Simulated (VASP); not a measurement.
# SnF (P6_3mc) in VASP: further runs

The runs below take SnF through single point, with PBE.

Everything below comes from runs of VASP 6.6.1. Logs are shortened: lines on timing, memory, paths and dates and some standing lists are left out, and cuts for length are marked.

## Step 1: The cell of the first run

It takes space group P6_3mc (No. 186, hexagonal). Conventional cell: a = 3.252 Å, b = 3.252 Å, c = 9.223 Å, α = 90.00°, β = 90.00°, γ = 120.00°. Sn (site symmetry 3m) has 4 F at 2.66 to 2.73 Å and 6 Sn at 3.25 Å within 3.5 Å. Within 3.5 Å of F (site symmetry 3m) lie 4 Sn at 2.66 to 2.73 Å and 6 F at 3.25 Å.

## Step 2: Single point, PBE (Cl replaced by F, lengths x 0.888, strained)

INCAR

```
SYSTEM = SnF
ALGO = Normal
EDIFF = 1E-6
ENCUT = 520
GGA = PE
ISIF = 2
ISMEAR = 0
LASPH = .TRUE.
LCHARG = .TRUE.
LELF = .TRUE.
LREAL = .FALSE.
LVHAR = .TRUE.
LWAVE = .FALSE.
NBANDS = 29
NELM = 100
PREC = Accurate
SIGMA = 0.1
```

KPOINTS

```
k-points
0
G
  15 15 6
  0 0 0
```

POSCAR

```
SnF
1.0
    3.2524800767      0.0000000000      0.0000000000
   -1.6262400383      2.8167303716      0.0000000000
    0.0000000000      0.0000000000      9.2231476952
Sn F
2 2
Direct
    0.3333333300      0.6666666700      0.3354172634
    0.6666666700      0.3333333300      0.8354172634
    0.3333333300      0.6666666700      0.0395837366
    0.6666666700      0.3333333300      0.5395837366
```

Potentials or basis: VASP PAW PBE potentials, release 64 (Sn_d, F).

Launch:

```console
cat potpaw_PBE.64/Sn_d/POTCAR potpaw_PBE.64/F/POTCAR > POTCAR
mpirun -np 1 vasp_std > vasp.out
```

OUTCAR:

```text
SYSTEM = SnF
   EDIFF = 1E-6
   ENCUT = 520
   GGA = PE
   ISIF = 2
   ISMEAR = 0
   LASPH = .TRUE.
   LREAL = .FALSE.
   NELM = 100
   PREC = Accurate

 ion  position               nearest neighbor table
   1  0.333  0.667  0.335-   4 2.66   4 2.66   4 2.66   3 2.73
   2  0.667  0.333  0.835-   3 2.66   3 2.66   3 2.66   4 2.73
   3  0.333  0.667  0.040-   2 2.66   2 2.66   2 2.66   1 2.73
   4  0.667  0.333  0.540-   1 2.66   1 2.66   1 2.66   2 2.73

  LATTYP: Found a hexagonal cell.
 ALAT       =     3.2524800767
 C/A-ratio  =     2.8357276533

  Lattice vectors:

 A1 = (   3.2524800767,   0.0000000000,   0.0000000000)
 A2 = (  -1.6262400383,   2.8167303716,   0.0000000000)
 A3 = (   0.0000000000,   0.0000000000,   9.2231476952)

Analysis of symmetry for initial positions (statically):
=====================================================================
 Subroutine PRICEL returns:
 Original cell was already a primitive cell.

 Routine SETGRP: Setting up the symmetry group for a
 hexagonal supercell.

 Subroutine GETGRP returns: Found 12 space group operations
 (whereof  6 operations were pure point group operations)
 out of a pool of 24 trial point group operations.

The static configuration has the point symmetry C_3v.
 The point group associated with its full space group is C_6v.

Analysis of symmetry for dynamics (positions and initial velocities):
=====================================================================
 Subroutine PRICEL returns:
 Original cell was already a primitive cell.

 Routine SETGRP: Setting up the symmetry group for a
 hexagonal supercell.

 Subroutine GETGRP returns: Found 12 space group operations
 (whereof  6 operations were pure point group operations)
 out of a pool of 24 trial point group operations.

The dynamic configuration has the point symmetry C_3v.
 The point group associated with its full space group is C_6v.

 Subroutine INISYM returns: Found 12 space group operations
 (whereof  6 operations are pure point group operations),
 and found     1 'primitive' translations

----------------------------------------------------------------------------------------

                                     Primitive cell

  volume of cell :      84.4966

  direct lattice vectors                    reciprocal lattice vectors
     3.252480077  0.000000000  0.000000000     0.307457687  0.177510778  0.000000000
    -1.626240038  2.816730372  0.000000000     0.000000000  0.355021556  0.000000000
     0.000000000  0.000000000  9.223147695     0.000000000  0.000000000  0.108422854

  length of vectors
     3.252480077  3.252480077  9.223147695     0.355021556  0.355021556  0.108422854

  position of ions in fractional coordinates (direct lattice)
     0.333333330  0.666666670  0.335417263
     0.666666670  0.333333330  0.835417263
     0.333333330  0.666666670  0.039583737
     0.666666670  0.333333330  0.539583737

  ion indices of the primitive-cell ions
   primitive index   ion index
                 1           1
                 2           2
                 3           3
                 4           4

----------------------------------------------------------------------------------------

 KPOINTS: k-points

Automatic generation of k-mesh.
 Grid dimensions read from file:
 generate k-points for:   15   15    6

 Generating k-lattice:

  Cartesian coordinates                     Fractional coordinates (reciprocal lattice)
     0.020497179  0.011834052  0.000000000     0.066666667  0.000000000  0.000000000
     0.000000000  0.023668104  0.000000000     0.000000000  0.066666667  0.000000000
     0.000000000  0.000000000  0.018070476     0.000000000  0.000000000  0.166666667

  Length of vectors
     0.023668104  0.023668104  0.018070476

  Shift w.r.t. Gamma in fractional coordinates (k-lattice)
     0.000000000  0.000000000  0.000000000

 Subroutine IBZKPT returns following result:
 ===========================================

 Found    108 irreducible k-points:

 Following reciprocal coordinates:
            Coordinates               Weight
  0.000000  0.000000  0.000000      1.000000
  0.066667  0.000000  0.000000      6.000000
  0.133333  0.000000  0.000000      6.000000
  0.200000  0.000000  0.000000      6.000000
  0.266667  0.000000  0.000000      6.000000
  0.333333  0.000000  0.000000      6.000000
[... 16 lines left out ...]
  0.333333  0.200000  0.000000     12.000000
  0.400000  0.200000  0.000000      6.000000
 [... further k-points ...]
   k-points           NKPTS =    108   k-points in BZ     NKDIM =    108   number of bands    NBANDS=     29
   number of dos      NEDOS =    301   number of ions     NIONS =      4
   total plane-waves  NPLWV =  40320
   dimension x,y,z NGX =    24 NGY =   24 NGZ =   70
   dimension x,y,z NGXF=    48 NGYF=   48 NGZF=  140
   ions per type =               2   2
   NGX,Y,Z   is equivalent  to a cutoff of  12.27, 12.27, 12.62 a.u.
   NGXF,Y,Z  is equivalent  to a cutoff of  24.53, 24.53, 25.23 a.u.
 SYSTEM =  SnF
   PREC   = accura    normal or accurate (medium, high low for compatibility)
   ISTART =      0    job   : 0-new  1-cont  2-samecut
   ICHARG =      2    charge: 1-file 2-atom 10-const
   ISPIN  =      1    spin polarized calculation?
   LNONCOLLINEAR =      F non collinear calculations
   LSORBIT =      F    spin-orbit coupling
   LASPH  =      T    aspherical Exc in radial PAW
   ENCUT  =  520.0 eV  38.22 Ry    6.18 a.u.   6.05  6.05 17.15*2*pi/ulx,y,z
   NELM   =    100;   NELMIN=  2; NELMDL= -5     # of ELM steps
   EDIFF  = 0.1E-05   stopping-criterion for ELM
   LREAL  =      F    real-space projection
   EDIFFG = 0.1E-04   stopping-criterion for IOM
   NSW    =      0    number of steps for IOM
   IBRION =     -1    ionic relax: 0-MD 1-quasi-New 2-CG
   NFREE  =      0    steps in history (QN), initial steepest desc. (CG)
   ISIF   =      2    stress and relaxation
   ISYM   =      2    0-nonsym 1-usesym 2-fastsym
   POTIM  = 0.5000    time-step for ionic-motion
   TEBEG  =    0.0;   TEEND  =   0.0 temperature during run
   PSTRESS=    0.0 pullay stress
   NELECT =      42.0000    total number of electrons
   NUPDOWN=      -1.0000    fix difference up-down
   EMIN   =  10.00;   EMAX   =-10.00  energy-range for DOS
   EFERMI =   0.00;   METHOD = LEGACY
   ISMEAR =     0;   SIGMA  =   0.10  broadening in eV -4-tet -1-fermi 0-gaus
   EFERMI_NEDOS =   21; number of points for ismear=-14 and -15
   IALGO  =     38    algorithm
   IMIX   =      4    mixing-type and parameters
     AMIX     =   0.40;   BMIX     =  1.00
     AMIX_MAG =   1.60;   BMIX_MAG =  1.00
  volume/ion in A,a.u.               =      21.12       142.55
  Fermi-wavevector in a.u.,A,eV,Ry     =   1.296816  2.450626 22.881336  1.681731
  Thomas-Fermi vector in A             =   2.428248
   LORBIT       =      0    0 simple, 1 ext, 2 COOP (PROOUT), +10 PAW based schemes
   GGA     = PE    functional components
   LHFCALC =     F    Hartree Fock is set to
   AEXX    =    0.0000 exact exchange contribution
   IVDW    =     0    specifies the selected vdW correction
   LEPSILON=     F    determine dielectric tensor
   LRPA    =     F    only Hartree local field effects (RPA)
 non-spin polarized calculation
 Gauss-broadening in eV      SIGMA  =   0.10
  energy-cutoff  :      520.00
  volume of cell :       84.50
 maximum number of plane-waves:      2325
   NGX = 13   NGY = 13   NGZ = 35

 number of electron      42.0000015 magnetization

 Free energy of the ion-electron system (eV)
  ---------------------------------------------------
  ext. energy  EPLUGINS =         0.00000000
  ---------------------------------------------------
  free energy    TOTEN  =       -16.74287107 eV

  energy without entropy =      -16.73773036  energy(sigma->0) =      -16.74030072

 E-fermi :   4.5411     XC(G=0):  -9.3357

 val. band max:        4.5300340124   @ k =   0.2667   0.2000   0.3333
 cond. band min:       4.5850364165   @ k =   0.2667   0.2000   0.5000
 fundamental gap:      0.0550024041
 Fermi energy:         4.5411205538

 k-point     1 :       0.0000    0.0000    0.0000
  band No.  band energies     occupation
      1     -17.9932      2.00000
      2     -17.9308      2.00000
      3     -17.3049      2.00000
      4     -17.2583      2.00000
      5     -17.2011      2.00000
      6     -17.2011      2.00000
[... 21 lines left out ...]
     28      15.4897      0.00000
     29      16.7966      0.00000

 k-point     2 :       0.0667    0.0000    0.0000
  band No.  band energies     occupation
      1     -17.9888      2.00000
      2     -17.9287      2.00000
      3     -17.3000      2.00000
      4     -17.2562      2.00000
      5     -17.2018      2.00000
      6     -17.2009      2.00000
[... 21 lines left out ...]
     28      15.4881      0.00000
     29      16.0405      0.00000

 k-point     3 :       0.1333    0.0000    0.0000
  band No.  band energies     occupation
      1     -17.9779      2.00000
      2     -17.9235      2.00000
      3     -17.2879      2.00000
      4     -17.2541      2.00000
      5     -17.2031      2.00000
      6     -17.1986      2.00000
[... 21 lines left out ...]
     28      14.8760      0.00000
     29      15.4139      0.00000

 k-point     4 :       0.2000    0.0000    0.0000
  band No.  band energies     occupation
      1     -17.9622      2.00000
      2     -17.9162      2.00000
      3     -17.2775      2.00000
      4     -17.2565      2.00000
      5     -17.1996      2.00000
      6     -17.1960      2.00000
[... 21 lines left out ...]
     28      14.1984      0.00000
     29      14.8342      0.00000

 k-point     5 :       0.2667    0.0000    0.0000
  band No.  band energies     occupation
      1     -17.9453      2.00000
      2     -17.9089      2.00000
      3     -17.2780      2.00000
      4     -17.2632      2.00000
      5     -17.1956      2.00000
      6     -17.1845      2.00000
[... 21 lines left out ...]
     28      13.5961      0.00000
     29      14.2576      0.00000
[... 510 lines left out ...]
     28      13.9126      0.00000
     29      15.3429      0.00000

 k-point    22 :       0.2667    0.2000    0.0000
  band No.  band energies     occupation
      1     -17.9130      2.00000
      2     -17.8953      2.00000
      3     -17.2262      2.00000
      4     -17.2245      2.00000
      5     -17.2052      2.00000
      6     -17.1928      2.00000
[... 21 lines left out ...]
     28      13.2930      0.00000
     29      14.9264      0.00000

 k-point    23 :       0.3333    0.2000    0.0000
  band No.  band energies     occupation
      1     -17.9046      2.00000
      2     -17.8929      2.00000
      3     -17.2296      2.00000
      4     -17.2271      2.00000
      5     -17.2075      2.00000
      6     -17.1978      2.00000
[... 21 lines left out ...]
     28      12.8864      0.00000
     29      14.6036      0.00000

 k-point    24 :       0.4000    0.2000    0.0000
  band No.  band energies     occupation
      1     -17.9014      2.00000
      2     -17.8922      2.00000
      3     -17.2310      2.00000
      4     -17.2284      2.00000
      5     -17.2092      2.00000
      6     -17.2000      2.00000
[... 21 lines left out ...]
     28      12.6569      0.00000
     29      14.5021      0.00000

 [... further k-points ...]

------------------------ aborting loop because EDIFF is reached ----------------------------------------

  FORCE on cell =-STRESS in cart. coord.  units (eV):
  Direction    XX          YY          ZZ          XY          YZ          ZX
  --------------------------------------------------------------------------------------
  -------------------------------------------------------------------------------------
  Total       -0.4712762     -0.4712762     -5.6882128     -0.0000000      0.0000000      0.0000000
  in kB       -8.9360797     -8.9360797   -107.8567505     -0.0000000      0.0000000      0.0000000
  external PRESSURE =     -41.9096366 kB  Pullay stress =       0.0000000 kB

 VOLUME and BASIS-vectors are now :
 -----------------------------------------------------------------------------
  energy-cutoff  :      520.00
  volume of cell :       84.50
      direct lattice vectors                 reciprocal lattice vectors
     3.252480077  0.000000000  0.000000000     0.307457687  0.177510778  0.000000000
    -1.626240038  2.816730372  0.000000000     0.000000000  0.355021556  0.000000000
     0.000000000  0.000000000  9.223147695     0.000000000  0.000000000  0.108422854

 POSITION                                       TOTAL-FORCE (eV/Angst)
 -----------------------------------------------------------------------------------
     -0.00000      1.87782      3.09360         0.000000     -0.000000      0.130717
      1.62624      0.93891      7.70518        -0.000000      0.000000      0.130717
     -0.00000      1.87782      0.36509        -0.000000      0.000000     -0.130717
      1.62624      0.93891      4.97666         0.000000     -0.000000     -0.130717
 -----------------------------------------------------------------------------------
    total drift:                                0.000004     -0.000003      0.000301

  FREE ENERGIE OF THE ION-ELECTRON SYSTEM (eV)
  ---------------------------------------------------
  free  energy   TOTEN  =       -16.7428710699 eV

  energy  without entropy=      -16.7377303628  energy(sigma->0) =      -16.74030072
```

Wall time 4 min (1 thread of AMD EPYC 7R13 (Zen 3), shared host); peak memory 0.31 GiB.

Results:

```
Free energy            : -16.7429 eV
Pressure               : -4.2 GPa
Largest force          : 0.131 eV/Å
Band gap on the k mesh : zero (bands 21 and 22 overlap by 3.64 eV)
```

Forces in eV/Å, atoms in the order of the input:
```
Sn   0.000  0.000  0.131
Sn   0.000  0.000  0.131
F    0.000  0.000 -0.131
F    0.000  0.000 -0.131
```

Caveat: the cell differs from its parent crystal (Cl replaced by F, lengths x 0.888, strained); the stress differs along the axes, from -11 to -1 GPa; spin-orbit coupling is left out, which moves the levels of the heavy elements.

## Step 3: Single point, PBE (Cl replaced by F, lengths x 0.888, strained)

INCAR

```
SYSTEM = SnF
PREC = Accurate ; ENCUT = 520
EDIFF = 1E-6 ; ISMEAR = 0
SIGMA = 0.1 ; LREAL = .FALSE.
LASPH = .TRUE. ; NELM = 100
ALGO = Normal ; ISIF = 2
LWAVE = .FALSE. ; LCHARG = .FALSE.
GGA = PE ; NBANDS = 29
```

KPOINTS

```
Automatic mesh
0
G
  6 6 2
  0 0 0
```

POSCAR is that of step 2.

Potentials or basis: VASP PAW PBE potentials, release 64 (Sn_d, F).

Launch:

```console
cat potpaw_PBE.64/Sn_d/POTCAR potpaw_PBE.64/F/POTCAR > POTCAR
mpirun -np 1 vasp_std > vasp.out
```

Run time: 32 s. Hardware: 1 thread of AMD EPYC 7R13 (Zen 3), shared host; peak memory 0.16 GiB.

It converged, with:

```
Free energy            : -16.7740 eV
Pressure               : -4.5 GPa
Largest force          : 0.124 eV/Å
Band gap on the k mesh : zero (bands 21 and 22 overlap by 3.78 eV)
```

Forces on the atoms (eV/Å):
```
Sn   0.000  0.000  0.124
Sn   0.000  0.000  0.124
F    0.000  0.000 -0.124
F    0.000  0.000 -0.124
```

Stress tensor (GPa, compression positive):
```
 -1.37   0.00   0.00
  0.00  -1.37   0.00
  0.00   0.00 -10.80
```

Levels at points of the mesh, in eV from the Fermi level:
| k point | band 16 | band 17 | band 18 | band 19 | band 20 | band 21 | band 22 | band 23 | band 24 | band 25 |
| --- | --- | --- | --- | --- | --- | --- | --- | --- | --- | --- |
| (0.00, 0.00, 0.00) | -3.09 | -3.09 | -3.07 | -3.07 | -2.88 | -0.13 | 2.49 | 7.14 | 8.49 | 8.49 |
| (0.50, 0.00, 0.00) | -4.72 | -3.38 | -3.37 | -3.32 | -2.53 | -1.94 | -1.48 | 3.66 | 4.52 | 4.98 |
| (0.00, 0.00, 0.50) | -3.98 | -3.08 | -3.08 | -3.08 | -3.08 | 1.21 | 1.21 | 8.56 | 8.56 | 8.56 |
| (0.50, 0.00, 0.50) | -4.73 | -3.35 | -3.35 | -3.23 | -3.23 | -1.49 | -1.49 | 4.05 | 4.05 | 5.10 |

Caveat: the k points lie up to 0.37 Å⁻¹ apart, too coarse for converged energies and pressures of a metal; the cell differs from its parent crystal (Cl replaced by F, lengths x 0.888, strained); spin-orbit coupling is left out, which moves the levels of the heavy elements.

The gap in the log of VASP goes by the Fermi energy; the results here count the filled bands.